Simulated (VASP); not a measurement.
# Cr2B (I4/mcm) in VASP: notebook

Runs on Cr2B. Level: PBEsol. Tasks: single point.

Program: VASP 6.6.1. These are calculated values, not measurements. Logs are shortened: lines on timing, memory, paths and dates and some standing lists are left out, and cuts for length are marked.

### Step 1. The cell of the first run

The structure is tetragonal, space group I4/mcm (No. 140). The conventional cell has a = 5.080 Å, b = 5.080 Å, c = 4.230 Å, α = 90.00°, β = 90.00°, γ = 90.00°. Cr (site symmetry m2m) has 4 B at 2.17 Å and 11 Cr at 2.38 to 2.70 Å within 2.9 Å. B (site symmetry 422) has 2 B at 2.11 Å and 8 Cr at 2.17 Å within 2.8 Å.

### Step 2. Single point, PBEsol

File INCAR:

```
ALGO = Fast
EDIFF = 1E-7
ENCUT = 520
GGA = PS
ISIF = 2
ISMEAR = 0
LASPH = True
LCHARG = False
LREAL = False
LWAVE = False
NBANDS = 36
NELM = 60
PREC = Accurate
SIGMA = 0.1
```

File KPOINTS:

```
k-points
0
Gamma
  12 12 12
```

File POSCAR:

```
Cr2B
1.0
   -2.5399739630      2.5399739630      2.1148613244
    2.5399739630     -2.5399739630      2.1148613244
    2.5399739630      2.5399739630     -2.1148613244
Cr B
4 2
Direct
    0.6653654253      0.1653654253      0.8307308505
    0.1653654253      0.3346345747      0.5000000000
    0.3346345747      0.8346345747      0.1692691495
    0.8346345747      0.6653654253      0.5000000000
    0.2500000000      0.2500000000      0.0000000000
    0.7500000000      0.7500000000      0.0000000000
```

Potentials or basis: VASP PAW PBE potentials, release 64 (Cr_pv, B).

On the command line:

```bash
$ cat potpaw_PBE.64/Cr_pv/POTCAR potpaw_PBE.64/B/POTCAR > POTCAR
$ mpirun -np 1 vasp_std > vasp.out
```

OUTCAR:

```text
EDIFF = 1E-7
   ENCUT = 520
   GGA = PS
   ISIF = 2
   ISMEAR = 0
   LASPH = True
   LREAL = False
   NELM = 60
   PREC = Accurate

 ion  position               nearest neighbor table
   1  0.665  0.165  0.831-   5 2.17   6 2.17   5 2.17   6 2.17   3 2.38   3 2.44   3 2.44   4 2.68
                             2 2.68   2 2.68   4 2.68   4 2.70   2 2.70   2 2.70   4 2.70
   2  0.165  0.335  0.500-   6 2.17   5 2.17   5 2.17   6 2.17   4 2.38   4 2.44   4 2.44   1 2.68
                             3 2.68   3 2.68   1 2.68   1 2.70   3 2.70   1 2.70   3 2.70
   3  0.335  0.835  0.169-   5 2.17   6 2.17   5 2.17   6 2.17   1 2.38   1 2.44   1 2.44   4 2.68
                             2 2.68   4 2.68   2 2.68   4 2.70   2 2.70   4 2.70   2 2.70
   4  0.835  0.665  0.500-   5 2.17   6 2.17   6 2.17   5 2.17   2 2.38   2 2.44   2 2.44   3 2.68
                             1 2.68   1 2.68   3 2.68   3 2.70   1 2.70   1 2.70   3 2.70
   5  0.250  0.250  0.000-   6 2.11   6 2.11   1 2.17   3 2.17   2 2.17   4 2.17   2 2.17   4 2.17
                             3 2.17   1 2.17
   6  0.750  0.750  0.000-   5 2.11   5 2.11   1 2.17   3 2.17   4 2.17   4 2.17   2 2.17   2 2.17
                             1 2.17   3 2.17

  LATTYP: Found a body centered tetragonal cell.
 ALAT       =     5.0799479260
 C/A-ratio  =     0.8326311038

  Lattice vectors:

 A1 = (  -2.5399739630,   2.5399739630,   2.1148613244)
 A2 = (   2.5399739630,  -2.5399739630,   2.1148613244)
 A3 = (   2.5399739630,   2.5399739630,  -2.1148613244)

Analysis of symmetry for initial positions (statically):
=====================================================================
 Subroutine PRICEL returns:
 Original cell was already a primitive cell.

 Routine SETGRP: Setting up the symmetry group for a
 body centered tetragonal supercell.

 Subroutine GETGRP returns: Found 16 space group operations
 (whereof  8 operations were pure point group operations)
 out of a pool of 16 trial point group operations.

The static configuration has the point symmetry C_4h.
 The point group associated with its full space group is D_4h.

Analysis of symmetry for dynamics (positions and initial velocities):
=====================================================================
 Subroutine PRICEL returns:
 Original cell was already a primitive cell.

 Routine SETGRP: Setting up the symmetry group for a
 body centered tetragonal supercell.

 Subroutine GETGRP returns: Found 16 space group operations
 (whereof  8 operations were pure point group operations)
 out of a pool of 16 trial point group operations.

The dynamic configuration has the point symmetry C_4h.
 The point group associated with its full space group is D_4h.

 Subroutine INISYM returns: Found 16 space group operations
 (whereof  8 operations are pure point group operations),
 and found     1 'primitive' translations

----------------------------------------------------------------------------------------

                                     Primitive cell

  volume of cell :      54.5758

  direct lattice vectors                    reciprocal lattice vectors
    -2.539973963  2.539973963  2.114861324     0.000000000  0.196852412  0.236422121
     2.539973963 -2.539973963  2.114861324     0.196852412  0.000000000  0.236422121
     2.539973963  2.539973963 -2.114861324     0.196852412  0.196852412  0.000000000

  length of vectors
     4.168401838  4.168401838  4.168401838     0.307646374  0.307646374  0.278391350

  position of ions in fractional coordinates (direct lattice)
     0.665365425  0.165365425  0.830730850
     0.165365425  0.334634575  0.500000000
     0.334634575  0.834634575  0.169269150
     0.834634575  0.665365425  0.500000000
     0.250000000  0.250000000  0.000000000
     0.750000000  0.750000000  0.000000000

  ion indices of the primitive-cell ions
   primitive index   ion index
                 1           1
                 2           2
                 3           3
                 4           4
                 5           5
                 6           6

----------------------------------------------------------------------------------------

 KPOINTS: k-points

Automatic generation of k-mesh.
 Grid dimensions read from file:
 generate k-points for:   12   12   12

 Generating k-lattice:

  Cartesian coordinates                     Fractional coordinates (reciprocal lattice)
     0.000000000  0.016404368  0.019701843     0.083333333  0.000000000 -0.000000000
     0.016404368  0.000000000  0.019701843     0.000000000  0.083333333 -0.000000000
     0.016404368  0.016404368  0.000000000     0.000000000  0.000000000  0.083333333

  Length of vectors
     0.025637198  0.025637198  0.023199279

  Shift w.r.t. Gamma in fractional coordinates (k-lattice)
     0.000000000  0.000000000  0.000000000

 Subroutine IBZKPT returns following result:
 ===========================================

 Found    163 irreducible k-points:

 Following reciprocal coordinates:
            Coordinates               Weight
  0.000000  0.000000  0.000000      1.000000
  0.083333 -0.000000  0.000000      8.000000
  0.166667  0.000000  0.000000      8.000000
  0.250000 -0.000000  0.000000      8.000000
  0.333333  0.000000  0.000000      8.000000
  0.416667 -0.000000  0.000000      8.000000
[... 16 lines left out ...]
  0.500000  0.166667  0.000000     16.000000
 -0.416667  0.166667 -0.000000     16.000000
 [... further k-points ...]
   k-points           NKPTS =    163   k-points in BZ     NKDIM =    163   number of bands    NBANDS=     36
   number of dos      NEDOS =    301   number of ions     NIONS =      6
   total plane-waves  NPLWV =  32768
   dimension x,y,z NGX =    32 NGY =   32 NGZ =   32
   dimension x,y,z NGXF=    64 NGYF=   64 NGZF=   64
   ions per type =               4   2
   NGX,Y,Z   is equivalent  to a cutoff of  12.76, 12.76, 12.76 a.u.
   NGXF,Y,Z  is equivalent  to a cutoff of  25.52, 25.52, 25.52 a.u.
 SYSTEM =  unknown system
   PREC   = accura    normal or accurate (medium, high low for compatibility)
   ISTART =      0    job   : 0-new  1-cont  2-samecut
   ICHARG =      2    charge: 1-file 2-atom 10-const
   ISPIN  =      1    spin polarized calculation?
   LNONCOLLINEAR =      F non collinear calculations
   LSORBIT =      F    spin-orbit coupling
[... 8 lines left out ...]
   NFREE  =      0    steps in history (QN), initial steepest desc. (CG)
   ISIF   =      2    stress and relaxation
   ISYM   =      2    0-nonsym 1-usesym 2-fastsym
   POTIM  = 0.5000    time-step for ionic-motion
   TEBEG  =    0.0;   TEEND  =   0.0 temperature during run
   PSTRESS=    0.0 pullay stress
   NELECT =      54.0000    total number of electrons
   NUPDOWN=      -1.0000    fix difference up-down
   EMIN   =  10.00;   EMAX   =-10.00  energy-range for DOS
   EFERMI =   0.00;   METHOD = LEGACY
   ISMEAR =     0;   SIGMA  =   0.10  broadening in eV -4-tet -1-fermi 0-gaus
   EFERMI_NEDOS =   21; number of points for ismear=-14 and -15
   IALGO  =     68    algorithm
   IMIX   =      4    mixing-type and parameters
     AMIX     =   0.40;   BMIX     =  1.00
     AMIX_MAG =   1.60;   BMIX_MAG =  1.00
  volume/ion in A,a.u.               =       9.10        61.38
  Fermi-wavevector in a.u.,A,eV,Ry     =   1.631320  3.082749 36.207911  2.661206
  Thomas-Fermi vector in A             =   2.723476
   LORBIT       =      0    0 simple, 1 ext, 2 COOP (PROOUT), +10 PAW based schemes
   GGA     = PS    functional components
   LHFCALC =     F    Hartree Fock is set to
   AEXX    =    0.0000 exact exchange contribution
   IVDW    =     0    specifies the selected vdW correction
   LEPSILON=     F    determine dielectric tensor
   LRPA    =     F    only Hartree local field effects (RPA)
 non-spin polarized calculation
 RMM-DIIS sequential band-by-band and
 Gauss-broadening in eV      SIGMA  =   0.10
  energy-cutoff  :      520.00
  volume of cell :       54.58
 maximum number of plane-waves:      1495
   NGX = 15   NGY = 15   NGZ = 15

 number of electron      54.0000011 magnetization

 Free energy of the ion-electron system (eV)
  ---------------------------------------------------
  ext. energy  EPLUGINS =         0.00000000
  ---------------------------------------------------
  free energy    TOTEN  =       -57.58153587 eV

  energy without entropy =      -57.55544907  energy(sigma->0) =      -57.56849247

 E-fermi :  11.0773     XC(G=0): -14.0114

 val. band max:       11.0770989693   @ k =  -0.2500  -0.3333   0.2500
 cond. band min:      11.0777213829   @ k =  -0.3333  -0.3333   0.1667
 fundamental gap:      0.0006224135
 Fermi energy:        11.0773449475

 k-point     1 :       0.0000    0.0000    0.0000
  band No.  band energies     occupation
      1     -32.0687      2.00000
      2     -32.0357      2.00000
      3     -32.0357      2.00000
      4     -32.0183      2.00000
      5     -32.0183      2.00000
      6     -31.9306      2.00000
[... 28 lines left out ...]
     35      15.0041      0.00000
     36      15.0041      0.00000

 k-point     2 :       0.0833   -0.0000    0.0000
  band No.  band energies     occupation
      1     -32.0854      2.00000
      2     -32.0658      2.00000
      3     -32.0607      2.00000
      4     -31.9873      2.00000
      5     -31.9801      2.00000
      6     -31.9199      2.00000
[... 28 lines left out ...]
     35      14.7487      0.00000
     36      14.7666      0.00000

 k-point     3 :       0.1667    0.0000    0.0000
  band No.  band energies     occupation
      1     -32.1168      2.00000
      2     -32.1026      2.00000
      3     -32.0803      2.00000
      4     -31.9421      2.00000
      5     -31.9352      2.00000
      6     -31.9064      2.00000
[... 28 lines left out ...]
     35      14.3062      0.00000
     36      14.5287      0.00000

 k-point     4 :       0.2500   -0.0000    0.0000
  band No.  band energies     occupation
      1     -32.1462      2.00000
      2     -32.1353      2.00000
      3     -32.0831      2.00000
      4     -31.9208      2.00000
      5     -31.9001      2.00000
      6     -31.8692      2.00000
[... 28 lines left out ...]
     35      13.9305      0.00000
     36      14.5190      0.00000

 k-point     5 :       0.3333    0.0000    0.0000
  band No.  band energies     occupation
      1     -32.1688      2.00000
      2     -32.1611      2.00000
      3     -32.0615      2.00000
      4     -31.9159      2.00000
      5     -31.8963      2.00000
      6     -31.8240      2.00000
[... 655 lines left out ...]
 k-point    22 :       0.4167    0.1667   -0.0000
  band No.  band energies     occupation
      1     -32.2000      2.00000
      2     -32.1238      2.00000
      3     -32.0068      2.00000
      4     -31.9760      2.00000
      5     -31.9013      2.00000
      6     -31.8439      2.00000
[... 28 lines left out ...]
     35      13.3408      0.00000
     36      13.4567      0.00000

 k-point    23 :       0.5000    0.1667    0.0000
  band No.  band energies     occupation
      1     -32.1856      2.00000
      2     -32.1190      2.00000
      3     -32.0550      2.00000
      4     -31.9567      2.00000
      5     -31.8722      2.00000
      6     -31.8452      2.00000
[... 28 lines left out ...]
     35      13.5853      0.00000
     36      13.7275      0.00000

 k-point    24 :      -0.4167    0.1667   -0.0000
  band No.  band energies     occupation
      1     -32.1646      2.00000
      2     -32.1092      2.00000
      3     -32.0838      2.00000
      4     -31.9388      2.00000
      5     -31.8862      2.00000
      6     -31.8598      2.00000
[... 28 lines left out ...]
     35      13.7196      0.00000
     36      14.2723      0.00000

 [... further k-points ...]

------------------------ aborting loop because EDIFF is reached ----------------------------------------

  FORCE on cell =-STRESS in cart. coord.  units (eV):
  Direction    XX          YY          ZZ          XY          YZ          ZX
  --------------------------------------------------------------------------------------
  -------------------------------------------------------------------------------------
  Total        0.0819013      0.0819013      0.0959125      0.0000000      0.0000000      0.0000000
  in kB        2.4043668      2.4043668      2.8156933      0.0000000      0.0000000      0.0000000
  external PRESSURE =       2.5414756 kB  Pullay stress =       0.0000000 kB

 VOLUME and BASIS-vectors are now :
 -----------------------------------------------------------------------------
  energy-cutoff  :      520.00
  volume of cell :       54.58
      direct lattice vectors                 reciprocal lattice vectors
    -2.539973963  2.539973963  2.114861324     0.000000000  0.196852412  0.236422121
     2.539973963 -2.539973963  2.114861324     0.196852412  0.000000000  0.236422121
     2.539973963  2.539973963 -2.114861324     0.196852412  0.196852412  0.000000000

 POSITION                                       TOTAL-FORCE (eV/Angst)
 -----------------------------------------------------------------------------------
      0.84005      3.38002      0.00000        -0.007739     -0.007739      0.000000
      1.69993      0.84005      0.00000         0.007739     -0.007739     -0.000000
      1.69993     -0.84005      2.11486         0.007739      0.007739     -0.000000
      0.84005      1.69993      2.11486        -0.007739      0.007739     -0.000000
      0.00000      0.00000      1.05743         0.000000     -0.000000     -0.000000
      0.00000      0.00000      3.17229         0.000000     -0.000000     -0.000000
 -----------------------------------------------------------------------------------
    total drift:                                0.000000      0.000000      0.000000

  FREE ENERGIE OF THE ION-ELECTRON SYSTEM (eV)
  ---------------------------------------------------
  free  energy   TOTEN  =       -57.5815358664 eV

  energy  without entropy=      -57.5554490676  energy(sigma->0) =      -57.56849247
```

Wall time 3.3 min (1 thread of Intel Xeon 6975P-C (Granite Rapids), shared host); peak memory 0.36 GiB.

What came out:

```
Free energy            : -57.5815 eV
Pressure               : 0.3 GPa
Largest force          : 0.011 eV/Å
Band gap on the k mesh : zero (band 27 reaches 11.40 eV, above the bottom of band 28 at 10.82 eV)
```

Forces on the atoms (eV/Å):
```
Cr  -0.008 -0.008  0.000
Cr   0.008 -0.008  0.000
Cr   0.008  0.008  0.000
Cr  -0.008  0.008  0.000
B    0.000  0.000  0.000
B    0.000  0.000  0.000
```

Caveat: the PAW data sets were made with another functional, which shifts forces and pressure a little. Spin polarisation is off, so any magnetic state and its effect on volume and gap are missing.

### Step 3. Single point, PBEsol

This run uses another cell than the first one, of 9.13 Å³/atom, 1.003 times its volume.

File INCAR:

```
PREC = Accurate
ENCUT = 520
EDIFF = 1E-7
ISMEAR = 0
SIGMA = 0.1
LREAL = F
LASPH = T
NELM = 80
ALGO = Fast
ISIF = 2
LWAVE = F
LCHARG = F
GGA = PS
NBANDS = 36
```

File KPOINTS:

```
Automatic mesh
0
Gamma
  12 12 12
```

File POSCAR:

```
Cr2B
1.0
   -2.5427024120      2.5427024120      2.1170972620
    2.5427024120     -2.5427024120      2.1170972620
    2.5427024120      2.5427024120     -2.1170972620
Cr B
4 2
Direct
    0.6653880389      0.1653880389      0.8307760778
    0.1653880389      0.3346119611      0.5000000000
    0.3346119611      0.8346119611      0.1692239222
    0.8346119611      0.6653880389      0.5000000000
    0.2500000000      0.2500000000      0.0000000000
    0.7500000000      0.7500000000      0.0000000000
```

Potentials or basis: VASP PAW PBE potentials, release 64 (Cr_pv, B).

On the command line:

```bash
$ cat potpaw_PBE.64/Cr_pv/POTCAR potpaw_PBE.64/B/POTCAR > POTCAR
$ mpirun -np 1 vasp_std > vasp.out
```

Run time: 3.4 min. Hardware: 1 thread of Intel Xeon 6975P-C (Granite Rapids), shared host; peak memory 0.36 GiB.

It converged, with:

* Free energy: -57.5819 eV
* Pressure: -0.3 GPa
* Largest force: 0.012 eV/Å
* Band gap on the k mesh: zero (band 27 reaches 11.35 eV, above the bottom of band 28 at 10.78 eV)

Forces in eV/Å, atoms in the order of the input:
```
Cr  -0.008 -0.008  0.000
Cr   0.008 -0.008  0.000
Cr   0.008  0.008  0.000
Cr  -0.008  0.008  0.000
B    0.000  0.000  0.000
B    0.000  0.000  0.000
```

Levels at points of the mesh, in eV from the Fermi level:
| k point | band 23 | band 24 | band 25 | band 26 | band 27 | band 28 | band 29 | band 30 | band 31 | band 32 |
| --- | --- | --- | --- | --- | --- | --- | --- | --- | --- | --- |
| (0.00, 0.00, 0.00) | -2.61 | -2.00 | -0.72 | -0.44 | -0.11 | 0.25 | 0.25 | 0.76 | 1.33 | 1.33 |
| (0.50, 0.00, 0.00) | -2.02 | -2.02 | -1.16 | -1.16 | 0.19 | 0.19 | 1.17 | 1.17 | 1.44 | 1.44 |
| (0.50, 0.50, 0.00) | -2.21 | -1.62 | -0.62 | -0.49 | -0.31 | 0.25 | 0.27 | 0.59 | 1.40 | 1.86 |
| (0.50, 0.50, 0.50) | -1.35 | -1.22 | -1.22 | -1.12 | -0.54 | -0.11 | 0.30 | 0.30 | 1.11 | 1.74 |

Caveat: the PAW data sets were made with another functional, which shifts forces and pressure a little.

### Step 4. Single point, PBEsol

This run uses another cell than the first one, of 9.15 Å³/atom, 1.006 times its volume.

File INCAR:

```
PREC = Accurate
ENCUT = 520
EDIFF = 1E-6
ISMEAR = 0
SIGMA = 0.1
LREAL = False
LASPH = True
NELM = 100
ALGO = Fast
ISIF = 2
LWAVE = False
LCHARG = False
GGA = PS
NBANDS = 36
```

File KPOINTS:

```
regular mesh
0
Gamma
  12 12 12
```

File POSCAR:

```
Cr2B
1.0
   -2.5453420790      2.5453420790      2.1194733387
    2.5453420790     -2.5453420790      2.1194733387
    2.5453420790      2.5453420790     -2.1194733387
Cr B
4 2
Direct
    0.6654050791      0.1654050791      0.8308101582
    0.1654050791      0.3345949209      0.5000000000
    0.3345949209      0.8345949209      0.1691898418
    0.8345949209      0.6654050791      0.5000000000
    0.2500000000      0.2500000000      0.0000000000
    0.7500000000      0.7500000000      0.0000000000
```

On the command line:

```bash
$ cat potpaw_PBE.64/Cr_pv/POTCAR potpaw_PBE.64/B/POTCAR > POTCAR
$ mpirun -np 1 vasp_std > vasp.out
```

Wall time 2.8 min (1 thread of Intel Xeon 6975P-C (Granite Rapids), shared host); peak memory 0.36 GiB.

Results (log left out):

```yaml
Free_energy: -57.5811 eV
Pressure: -1.0 GPa
Largest_force: 0.008 eV/Å
Band_gap_on_the_k_mesh: zero (band 27 reaches 11.30 eV, above the bottom of band 28 at 10.73 eV)
```

Forces in eV/Å, atoms in the order of the input:
```
Cr  -0.005 -0.005  0.000
Cr   0.005 -0.005  0.000
Cr   0.005  0.005  0.000
Cr  -0.005  0.005  0.000
B    0.000  0.000  0.000
B    0.000  0.000  0.000
```

Levels at points of the mesh, in eV from the Fermi level:
```csv
k point,band 23,band 24,band 25,band 26,band 27,band 28,band 29,band 30,band 31,band 32
"(0.00, 0.00, 0.00)",-2.61,-1.99,-0.72,-0.44,-0.11,0.25,0.25,0.75,1.33,1.33
"(0.50, 0.00, 0.00)",-2.01,-2.01,-1.16,-1.16,0.19,0.19,1.16,1.16,1.43,1.43
"(0.50, 0.50, 0.00)",-2.21,-1.61,-0.62,-0.49,-0.31,0.25,0.27,0.58,1.39,1.85
"(0.50, 0.50, 0.50)",-1.34,-1.22,-1.22,-1.11,-0.54,-0.11,0.30,0.30,1.10,1.74
```

Caveat: the PAW data sets were made with another functional, which shifts forces and pressure a little. Spin polarisation is off, so any magnetic state and its effect on volume and gap are missing.

### Step 5. The runs side by side

```tsv
cell	further INCAR settings	gap on the mesh (eV)	pressure (GPa)	largest force (eV/Å)
a = 4.168 Å, angles 104.9, 104.9, 119.0°, 6 atoms	ALGO = Fast; EDIFF = 1e-07; NBANDS = 36	none	0.3	0.01
a = 4.173 Å, angles 104.9, 104.9, 119.0°, 6 atoms	ALGO = Fast; EDIFF = 1e-07; NBANDS = 36	none	-0.3	0.01
a = 4.177 Å, angles 104.9, 104.9, 119.0°, 6 atoms	ALGO = Fast; EDIFF = 1e-06; NBANDS = 36	none	-1.0	0.01
```

Alike in all rows: task single point; level PBEsol; potentials or basis VASP PAW PBE potentials, release 64 (Cr_pv, B); no spin polarisation; k mesh 12 × 12 × 12; cutoff (eV) 520; smearing gaussian 0.1 eV.

Caveats: the PAW data sets were made with another functional, which shifts forces and pressure a little.

Total energies depend on the potentials used, so only differences within one code and one set of settings carry meaning.
